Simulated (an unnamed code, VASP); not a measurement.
# KCl (Sylvite): VASP beside the unnamed code

Aim: how closely do two programs agree when they are given the same cell, functional and k mesh? The cell is taken from a series of runs on this material, whose earlier steps may have relaxed, scaled, displaced or heated it; both programs get it as it stands.

Main program and level: unnamed code; plane waves, with VASP 6.6.1 beside it; LDA.

## 1. The structure

Symmetry: Fm-3m, No. 225, cubic system. Conventional cell: a = 6.016 Å, b = 6.016 Å, c = 6.016 Å, α = 90.00°, β = 90.00°, γ = 90.00°. Nearest to K lie 6 Cl at 3.01 Å. Nearest to Cl lie 6 K at 3.01 Å. Farther neighbours and most contacts between anions are not listed.

## 2. VASP: zone-centre phonons, LDA

Second derivatives magnify differences that forces hide, and they need a tight electronic threshold.

Lines of VASP's logs that name or quote its potential files are left out.

Input file INCAR:

```
SYSTEM = KCl
PREC = Accurate
ENCUT = 500
EDIFF = 1E-08
NELM = 120
ISMEAR = 0
SIGMA = 0.01
LREAL = .FALSE.
ALGO = Normal
GGA = PW92
NBANDS = 14
LORBIT = 11
LWAVE = .FALSE.
LCHARG = .FALSE.
ISIF = 2
IBRION = 8
LEPSILON = .TRUE.
LASPH = .TRUE.
GGA_COMPAT = .FALSE.
EFERMI = MIDGAP
KPAR = 2
```

Input file POSCAR:

```
KCl
1.0
    0.0000000000      3.0078067131      3.0078067131
    3.0078067131      0.0000000000      3.0078067131
    3.0078067131      3.0078067131      0.0000000000
K Cl
1 1
Direct
    0.0000000000      0.0000000000      0.0000000000
    0.5000000000      0.5000000000      0.5000000000
```

Input file KPOINTS:

```
Automatic mesh
0
Gamma
8 8 8
0 0 0
```

Potentials, in the order of the species: K_sv and Cl (LDA family, release 64).

The run is started by

```console
> mpirun -np 2 vasp_std
```

Numbers of over 12 decimals in the logs are rounded to 6 here.

Output:

```text
[banner, memory and clock lines left out]
running    2 mpi-ranks, on    1 nodes
 distrk:  each k-point on    1 cores,    2 groups
 distr:  one band on    1 cores,    1 groups

 POSCAR found type information on POSCAR K Cl
 POSCAR found :  2 types and       2 ions
|                                                                             |
|               ----> ADVICE to this user running VASP <----                  |
|                                                                             |
|     You enforced a specific xc type in the INCAR file but a different       |
|     [... a line on the potential file left out ...]
|     I HOPE YOU KNOW WHAT YOU ARE DOING!                                     |
|                                                                             |

 LDA part: xc-table for (Slater(with rela. corr.)+PW92), standard interpolation
 POSCAR, INCAR and KPOINTS ok, starting setup
 FFT: planning ... GRIDC
 FFT: planning ... GRID_SOFT
 FFT: planning ... GRID
 WAVECAR not read
 entering main loop
       N       E                     dE             d eps       ncg     rms          rms(c)
DAV:   1     0.107183019340E+03    0.10718E+03   -0.71875E+03   812   0.102E+03
DAV:   2    -0.132501941533E+01   -0.10851E+03   -0.98774E+02  1068   0.267E+02
DAV:   3    -0.744011361771E+01   -0.61151E+01   -0.60829E+01  1088   0.547E+01
DAV:   4    -0.766995792679E+01   -0.22984E+00   -0.22973E+00  1302   0.102E+01
DAV:   5    -0.767144565562E+01   -0.14877E-02   -0.14877E-02  1070   0.869E-01    0.444E+00
DAV:   6    -0.742313673205E+01    0.24831E+00   -0.38009E-01   992   0.357E+00    0.351E+00
DAV:   7    -0.739832635970E+01    0.24810E-01   -0.73673E-02  1086   0.174E+00    0.191E+00
DAV:   8    -0.739812761612E+01    0.19874E-03   -0.10981E-02  1152   0.863E-01    0.221E-01
DAV:   9    -0.739810833800E+01    0.19278E-04   -0.44514E-04  1114   0.132E-01    0.722E-02
DAV:  10    -0.739818686528E+01   -0.78527E-04   -0.52438E-05   912   0.515E-02    0.578E-03
DAV:  11    -0.739818786586E+01   -0.10006E-05   -0.17807E-06  1214   0.882E-03    0.403E-03
DAV:  12    -0.739818819747E+01   -0.33161E-06   -0.49274E-07   920   0.483E-03    0.223E-03
DAV:  13    -0.739818818411E+01    0.13358E-07   -0.50950E-08  1036   0.170E-03    0.373E-04
DAV:  14    -0.739818818444E+01   -0.32742E-09   -0.41590E-09   616   0.500E-04
   1 F= -.73981882E+01 E0= -.73981882E+01  d E =0.000000E+00
 Linear response reoptimize wavefunctions to high precision
DAV:   1    -0.739818818463E+01   -0.19463E-09   -0.65779E-10   718   0.219E-04
DAV:   2    -0.739818818460E+01    0.34106E-10   -0.13245E-10   508   0.911E-05
 Linear response G [H, r] |phi>, progress :
  Direction:   1
       N       E                     dE             d eps       ncg     rms
RMM:   1    -0.531221208482E+02   -0.53122E+02    0.32283E+02  1622   0.994E+01
RMM:   2    -0.541542316554E+02   -0.10321E+01   -0.77708E+00  1532   0.218E+01
RMM:   3    -0.545639999033E+02   -0.40977E+00   -0.19213E+00  1821   0.657E+00
RMM:   4    -0.546310444575E+02   -0.67045E-01   -0.37850E-01  1900   0.220E+00
RMM:   5    -0.546457293705E+02   -0.14685E-01   -0.77206E-02  1893   0.910E-01
RMM:   6    -0.546486187409E+02   -0.28894E-02   -0.21443E-02  1948   0.427E-01
RMM:   7    -0.546493490583E+02   -0.73032E-03   -0.74071E-03  1994   0.210E-01
RMM:   8    -0.546494562447E+02   -0.10719E-03    0.43898E-03  1930   0.104E-01
RMM:   9    -0.546495043367E+02   -0.48092E-04    0.11918E-03  1958   0.506E-02
RMM:  10    -0.546495167666E+02   -0.12430E-04    0.20832E-03  1898   0.253E-02
RMM:  11    -0.546495170605E+02   -0.29391E-06    0.34360E-03  1872   0.134E-02
RMM:  12    -0.546495181745E+02   -0.11140E-05    0.13660E-03  1823   0.751E-03
RMM:  13    -0.546495184863E+02   -0.31181E-06    0.53129E-04  1794   0.437E-03
RMM:  14    -0.546495186974E+02   -0.21109E-06    0.59307E-04  1652   0.261E-03
[...]
RMM:  18    -0.546495185640E+02   -0.26348E-07    0.10148E-04  1102   0.693E-04
RMM:  19    -0.546495185921E+02   -0.28183E-07    0.28935E-05  1058   0.594E-04
RMM:  20    -0.546495185071E+02    0.85076E-07    0.30994E-05  1018   0.541E-04
RMM:  21    -0.546495185341E+02   -0.27076E-07    0.22523E-05   967   0.503E-04
RMM:  22    -0.546495185331E+02    0.10283E-08    0.20919E-05   941   0.481E-04
RMM:  23    -0.546495185627E+02   -0.29549E-07    0.13759E-05   925   0.465E-04
RMM:  24    -0.546495185777E+02   -0.14997E-07    0.21004E-05   914   0.456E-04
RMM:  25    -0.546495185812E+02   -0.34898E-08    0.19936E-05   888   0.450E-04
 Linear response G [H, r] |phi>, progress :
  Direction:   2
[...]
RMM:   9    -0.243981195283E+00   -0.73290E-07   -0.15576E-05  1616   0.136E-03
RMM:  10    -0.243981206728E+00   -0.11445E-07   -0.39039E-08  1606   0.590E-04
RMM:  11    -0.243981209052E+00   -0.23232E-08   -0.29492E-06  1507   0.247E-04
RMM:  12    -0.243981210990E+00   -0.19379E-08   -0.21409E-07  1338   0.127E-04
RMM:  13    -0.243981211694E+00   -0.70390E-09   -0.36600E-07  1127   0.709E-05
RMM:  14    -0.243981211669E+00    0.24292E-10   -0.53627E-08   943   0.552E-05
 change of polarisation eV/A/(eV/A) component  3 :     0.033    -0.046     0.488
 dielectric tensor                  component  3 :     0.110    -0.153     2.622
 Linear response to external field, progress :
  Direction:   1
[...]
RMM:   9    -0.254185302784E+00    0.66381E-05   -0.16729E-05  3924   0.111E-02    0.139E-03
RMM:  10    -0.254187805987E+00   -0.25032E-05   -0.36133E-05  4000   0.497E-03    0.893E-04
RMM:  11    -0.254187693573E+00    0.11241E-06   -0.48183E-06  4069   0.192E-03    0.590E-04
RMM:  12    -0.254187758869E+00   -0.65295E-07   -0.46722E-06  3954   0.838E-04    0.222E-04
RMM:  13    -0.254188051863E+00   -0.29299E-06   -0.12824E-08  3916   0.386E-04    0.627E-05
RMM:  14    -0.254187919928E+00    0.13194E-06   -0.45294E-07  3356   0.164E-04    0.266E-05
RMM:  15    -0.254187793362E+00    0.12657E-06    0.97162E-08  2879   0.972E-05    0.161E-05
RMM:  16    -0.254187768927E+00    0.24435E-07   -0.34058E-08  2114   0.632E-05    0.941E-06
 change of polarisation eV/A/(eV/A) component  2 :     0.030     0.465    -0.010
 dielectric tensor                  component  2 :     0.100     2.546    -0.033
 Linear response to external field, progress :
  Direction:   3
       N       E                     dE             d eps       ncg     rms          rms(c)
RMM:   1    -0.270086776264E+00   -0.27009E+00   -0.65102E-01  3696   0.336E+00
RMM:   2    -0.278023368985E+00   -0.79366E-02   -0.27438E-02  3470   0.753E-01    0.123E+00
RMM:   3    -0.242630963172E+00    0.35392E-01   -0.63116E-02  3081   0.123E+00    0.579E-01
RMM:   4    -0.246587135874E+00   -0.39562E-02   -0.32486E-02  3271   0.848E-01    0.189E-01
RMM:   5    -0.253484773164E+00   -0.68976E-02   -0.21664E-03  3514   0.274E-01    0.366E-02
RMM:   6    -0.253747361716E+00   -0.26259E-03   -0.60575E-04  3764   0.107E-01    0.218E-02
RMM:   7    -0.254038540236E+00   -0.29118E-03   -0.11132E-04  3728   0.440E-02    0.152E-02
RMM:   8    -0.254191688339E+00   -0.15315E-03   -0.34598E-05  3700   0.257E-02    0.389E-03
RMM:   9    -0.254185124282E+00    0.65641E-05   -0.81616E-06  3923   0.111E-02    0.138E-03
RMM:  10    -0.254188011191E+00   -0.28869E-05   -0.13947E-05  3996   0.501E-03    0.914E-04
RMM:  11    -0.254187785568E+00    0.22562E-06    0.28534E-06  4057   0.198E-03    0.603E-04
RMM:  12    -0.254187738336E+00    0.47232E-07    0.62925E-07  3944   0.878E-04    0.247E-04
RMM:  13    -0.254188051235E+00   -0.31290E-06    0.81234E-07  3845   0.401E-04    0.689E-05
RMM:  14    -0.254187939639E+00    0.11160E-06    0.22340E-08  3425   0.174E-04    0.311E-05
RMM:  15    -0.254187804767E+00    0.13487E-06    0.10484E-07  2889   0.101E-04    0.239E-05
RMM:  16    -0.254187778233E+00    0.26535E-07    0.17911E-08  2164   0.644E-05    0.120E-05
RMM:  17    -0.254187779756E+00   -0.15234E-08    0.29817E-08  1886   0.553E-05    0.473E-06
 change of polarisation eV/A/(eV/A) component  3 :    -0.001     0.016     0.465
 dielectric tensor                  component  3 :    -0.002     0.055     2.546
 Linear response DOF=           2
 Linear response progress:
  Degree of freedom:   1/  2
       N       E                     dE             d eps       ncg     rms          rms(c)
RMM:   1    -0.304778558991E+00   -0.30478E+00    0.18787E-01  2611   0.417E+00
RMM:   2    -0.303680135388E+00    0.10984E-02   -0.27015E-02  2994   0.109E+00    0.401E-02
RMM:   3    -0.305731066824E+00   -0.20509E-02   -0.47043E-03  3516   0.350E-01    0.339E-02
RMM:   4    -0.305960213173E+00   -0.22915E-03   -0.31575E-04  3734   0.856E-02    0.291E-02
RMM:   5    -0.305997356559E+00   -0.37143E-04   -0.62305E-05  3591   0.392E-02    0.754E-03
RMM:   6    -0.306000364453E+00   -0.30079E-05   -0.10950E-05  3786   0.164E-02    0.175E-03
RMM:   7    -0.305999161892E+00    0.12026E-05   -0.28874E-06  3842   0.700E-03    0.138E-03
RMM:   8    -0.305998921382E+00    0.24051E-06   -0.77835E-07  3809   0.311E-03    0.589E-04
RMM:   9    -0.305997692449E+00    0.12289E-05    0.11176E-06  4106   0.151E-03    0.179E-04
RMM:  10    -0.305997404493E+00    0.28796E-06    0.18231E-07  4006   0.606E-04    0.972E-05
RMM:  11    -0.305997026759E+00    0.37773E-06   -0.40014E-07  4081   0.283E-04    0.796E-05
RMM:  12    -0.305996731105E+00    0.29565E-06    0.12296E-07  3943   0.134E-04    0.253E-05
RMM:  13    -0.305996596770E+00    0.13434E-06    0.23197E-08  3929   0.741E-05    0.842E-06
RMM:  14    -0.305996633903E+00   -0.37133E-07    0.84389E-09  4063   0.422E-05    0.709E-06
RMM:  15    -0.305996594749E+00    0.39153E-07   -0.16221E-09  3782   0.302E-05    0.847E-07
RMM:  16    -0.305996598486E+00   -0.37367E-08    0.12735E-08  3696   0.230E-05    0.154E-06
 first order change of Fermi-energy  -0.24932E-03
 force on displaced ion       1 direction 1 :  -2.091   0.000   0.000
 Born effective charge ion    1 direction 1 :   1.106   0.000   0.000
 Linear response progress:
  Degree of freedom:   2/  2
       N       E                     dE             d eps       ncg     rms          rms(c)
RMM:   1    -0.196093247050E+00   -0.19609E+00   -0.24861E-02  3641   0.225E+00
RMM:   2    -0.192398730272E+00    0.36945E-02   -0.49808E-03  2847   0.438E-01    0.660E-02
RMM:   3    -0.193005830847E+00   -0.60710E-03   -0.31112E-04  3036   0.984E-02    0.279E-02
RMM:   4    -0.193585339802E+00   -0.57951E-03   -0.11151E-04  3072   0.454E-02    0.120E-02
RMM:   5    -0.193594819526E+00   -0.94797E-05   -0.17990E-05  3559   0.170E-02    0.822E-03
RMM:   6    -0.193590280660E+00    0.45389E-05   -0.29839E-06  3555   0.705E-03    0.262E-03
RMM:   7    -0.193599858485E+00   -0.95778E-05   -0.14731E-06  3620   0.288E-03    0.120E-03
RMM:   8    -0.193596135568E+00    0.37229E-05    0.13141E-06  3764   0.126E-03    0.261E-04
RMM:   9    -0.193597372823E+00   -0.12373E-05   -0.24775E-06  3836   0.496E-04    0.134E-04
RMM:  10    -0.193596918789E+00    0.45403E-06    0.86203E-06  3902   0.234E-04    0.372E-05
RMM:  11    -0.193596634889E+00    0.28390E-06   -0.15658E-06  3941   0.115E-04    0.184E-05
RMM:  12    -0.193596610627E+00    0.24262E-07   -0.21663E-07  3979   0.609E-05    0.141E-05
RMM:  13    -0.193596597982E+00    0.12644E-07   -0.85086E-08  3844   0.361E-05    0.991E-06
RMM:  14    -0.193596552530E+00    0.45452E-07   -0.37063E-08  3733   0.269E-05    0.191E-06
RMM:  15    -0.193596568620E+00   -0.16090E-07   -0.16547E-07  3532   0.217E-05    0.157E-06
RMM:  16    -0.193596567856E+00    0.76315E-09    0.34166E-08  2949   0.192E-05    0.599E-07
 first order change of Fermi-energy   0.27279E-03
 force on displaced ion       2 direction 1 :  -2.082   0.000   0.000
 Born effective charge ion    2 direction 1 :  -1.106   0.000   0.000
 Born effective charges drift removed
 Linear response finished
```

From OUTCAR (step 2):

```text
ion  position               nearest neighbor table
   1  0.000  0.000  0.000-   2 3.01   2 3.01   2 3.01   2 3.01   2 3.01   2 3.01
   2  0.500  0.500  0.500-   1 3.01   1 3.01   1 3.01   1 3.01   1 3.01   1 3.01

  LATTYP: Found a face centered cubic cell.
 ALAT       =     6.0156134262

 Subroutine GETGRP returns: Found 48 space group operations
 (whereof 48 operations were pure point group operations)

The static configuration has the point symmetry O_h .

 Found     29 irreducible k-points:

   k-points           NKPTS =     29   k-points in BZ     NKDIM =     29   number of bands    NBANDS=     14

   dimension x,y,z NGX =    32 NGY =   32 NGZ =   32
   dimension x,y,z NGXF=    64 NGYF=   64 NGZF=   64

   ENCUT  =  500.0 eV  36.75 Ry    6.06 a.u.   7.76  7.76  7.76*2*pi/ulx,y,z

   NELECT =      16.0000    total number of electrons

 k-points in reciprocal lattice and weights: Automatic mesh
   0.00000000  0.00000000  0.00000000       0.002
   0.12500000  0.00000000  0.00000000       0.016
   0.25000000  0.00000000  0.00000000       0.016
   0.37500000  0.00000000  0.00000000       0.016
   0.50000000  0.00000000  0.00000000       0.008
   0.12500000  0.12500000  0.00000000       0.012
   0.25000000  0.12500000  0.00000000       0.047
   0.37500000  0.12500000  0.00000000       0.047
   0.50000000  0.12500000  0.00000000       0.047
[...]
-0.37500000  0.50000000  0.12500000       0.023
  -0.25000000  0.50000000  0.25000000       0.012

 average (electrostatic) potential at core
       1 -34.9374       2 -97.9529

  Total        0.3002565      0.3002565      0.3002565      0.0000000      0.0000000      0.0000000
  in kB        8.8394089      8.8394089      8.8394089      0.0000000      0.0000000      0.0000000
  external PRESSURE =       8.8394089 kB  Pullay stress =       0.0000000 kB

  energy-cutoff  :      500.00
  volume of cell :       54.42
      direct lattice vectors                 reciprocal lattice vectors
     0.000000000  3.007806713  3.007806713    -0.166234086  0.166234086  0.166234086
     3.007806713  0.000000000  3.007806713     0.166234086 -0.166234086  0.166234086
     3.007806713  3.007806713  0.000000000     0.166234086  0.166234086 -0.166234086

 POSITION                                       TOTAL-FORCE (eV/Angst)
 -----------------------------------------------------------------------------------
      0.00000      0.00000      0.00000         0.000000      0.000000      0.000000
      3.00781      3.00781      3.00781        -0.000000     -0.000000     -0.000000
 -----------------------------------------------------------------------------------
    total drift:                                0.000000     -0.000000     -0.000000

 MACROSCOPIC STATIC DIELECTRIC TENSOR (including local field effects in DFT)
 ------------------------------------------------------
           2.545609    -0.000000    -0.000000
           0.000000     2.545609     0.000000
          -0.000000     0.000000     2.545609
 ------------------------------------------------------

 PIEZOELECTRIC TENSOR (including local field effects)  for field in x, y, z        (C/m^2)
          XX          YY          ZZ          XY          YZ          ZX
  --------------------------------------------------------------------------------
  x     0.00000     0.00000     0.00000     0.00000     0.00000     0.00000
  y     0.00000     0.00000     0.00000     0.00000     0.00000     0.00000
  z     0.00000     0.00000     0.00000     0.00000     0.00000     0.00000

 BORN EFFECTIVE CHARGES (including local field effects) (in |e|, cummulative output)
 ---------------------------------------------------------------------------------
 ion    1
    1     1.10588    -0.00000    -0.00000
    2    -0.00000     1.10588    -0.00000
    3     0.00000     0.00000     1.10588
 ion    2
    1    -1.10588     0.00000     0.00000
    2     0.00000    -1.10588     0.00000
    3    -0.00000    -0.00000    -1.10588

 Eigenvectors and eigenvalues of the dynamical matrix
 ----------------------------------------------------

   1 f  =    5.236691 THz    32.903098 2PiTHz  174.677197 cm-1    21.657202 meV
             X         Y         Z           dx          dy          dz
      0.000000  0.000000  0.000000     0.000000    0.690420    0.000000
      3.007807  3.007807  3.007807     0.000000   -0.723409    0.000000

   2 f  =    5.236691 THz    32.903098 2PiTHz  174.677197 cm-1    21.657202 meV
             X         Y         Z           dx          dy          dz
      0.000000  0.000000  0.000000    -0.690420    0.000000    0.000000
      3.007807  3.007807  3.007807     0.723409    0.000000    0.000000

   3 f  =    5.236691 THz    32.903098 2PiTHz  174.677197 cm-1    21.657202 meV
             X         Y         Z           dx          dy          dz
      0.000000  0.000000  0.000000     0.000000    0.000000   -0.690420
      3.007807  3.007807  3.007807     0.000000    0.000000    0.723409

   4 f/i=    0.005904 THz     0.037097 2PiTHz    0.196944 cm-1     0.024418 meV
             X         Y         Z           dx          dy          dz
      0.000000  0.000000  0.000000     0.723409    0.000000    0.000000
      3.007807  3.007807  3.007807     0.690420    0.000000    0.000000

   5 f/i=    0.005904 THz     0.037097 2PiTHz    0.196944 cm-1     0.024418 meV
             X         Y         Z           dx          dy          dz
      0.000000  0.000000  0.000000     0.000000   -0.723409    0.000000
      3.007807  3.007807  3.007807     0.000000   -0.690420    0.000000

   6 f/i=    0.005904 THz     0.037097 2PiTHz    0.196944 cm-1     0.024418 meV
             X         Y         Z           dx          dy          dz
      0.000000  0.000000  0.000000     0.000000    0.000000    0.723409
      3.007807  3.007807  3.007807     0.000000    0.000000    0.690420

 MACROSCOPIC STATIC DIELECTRIC TENSOR IONIC CONTRIBUTION
 ------------------------------------------------------
           1.948906    -0.000000     0.000000
          -0.000000     1.948906    -0.000000
           0.000000    -0.000000     1.948906
 ------------------------------------------------------

 ELASTIC MODULI CONTR FROM IONIC RELAXATION (kBar)
 Direction    XX          YY          ZZ          XY          YZ          ZX
 --------------------------------------------------------------------------------
 XX           0.0000      0.0000      0.0000      0.0000      0.0000      0.0000
 YY           0.0000      0.0000      0.0000      0.0000      0.0000      0.0000
 ZZ           0.0000      0.0000      0.0000      0.0000      0.0000      0.0000
 XY           0.0000      0.0000      0.0000      0.0000      0.0000      0.0000
 YZ           0.0000      0.0000      0.0000      0.0000      0.0000      0.0000
 ZX           0.0000      0.0000      0.0000      0.0000      0.0000      0.0000
 --------------------------------------------------------------------------------

 PIEZOELECTRIC TENSOR IONIC CONTR  for field in x, y, z        (C/m^2)
          XX          YY          ZZ          XY          YZ          ZX
  --------------------------------------------------------------------------------
  x     0.00000     0.00000     0.00000     0.00000     0.00000     0.00000
  y     0.00000     0.00000     0.00000     0.00000     0.00000     0.00000
  z     0.00000     0.00000     0.00000     0.00000     0.00000     0.00000
```

[end of part 1 of 2]

[Lines on the potential files, build, host, timing and source positions are cut from VASP's logs without a mark.]

[Logs are printed without paths, hosts, clocks, repeated set-up lines and the standing remarks that a program may print on its own settings, such as how far it seeks lower states.]

[Hosts, paths, dates, database ids (printed as entryN), source tags and the programs' standing remarks are cut or masked in the printed files.]

[VASP runs that did not converge can be left out without a line of their own.]
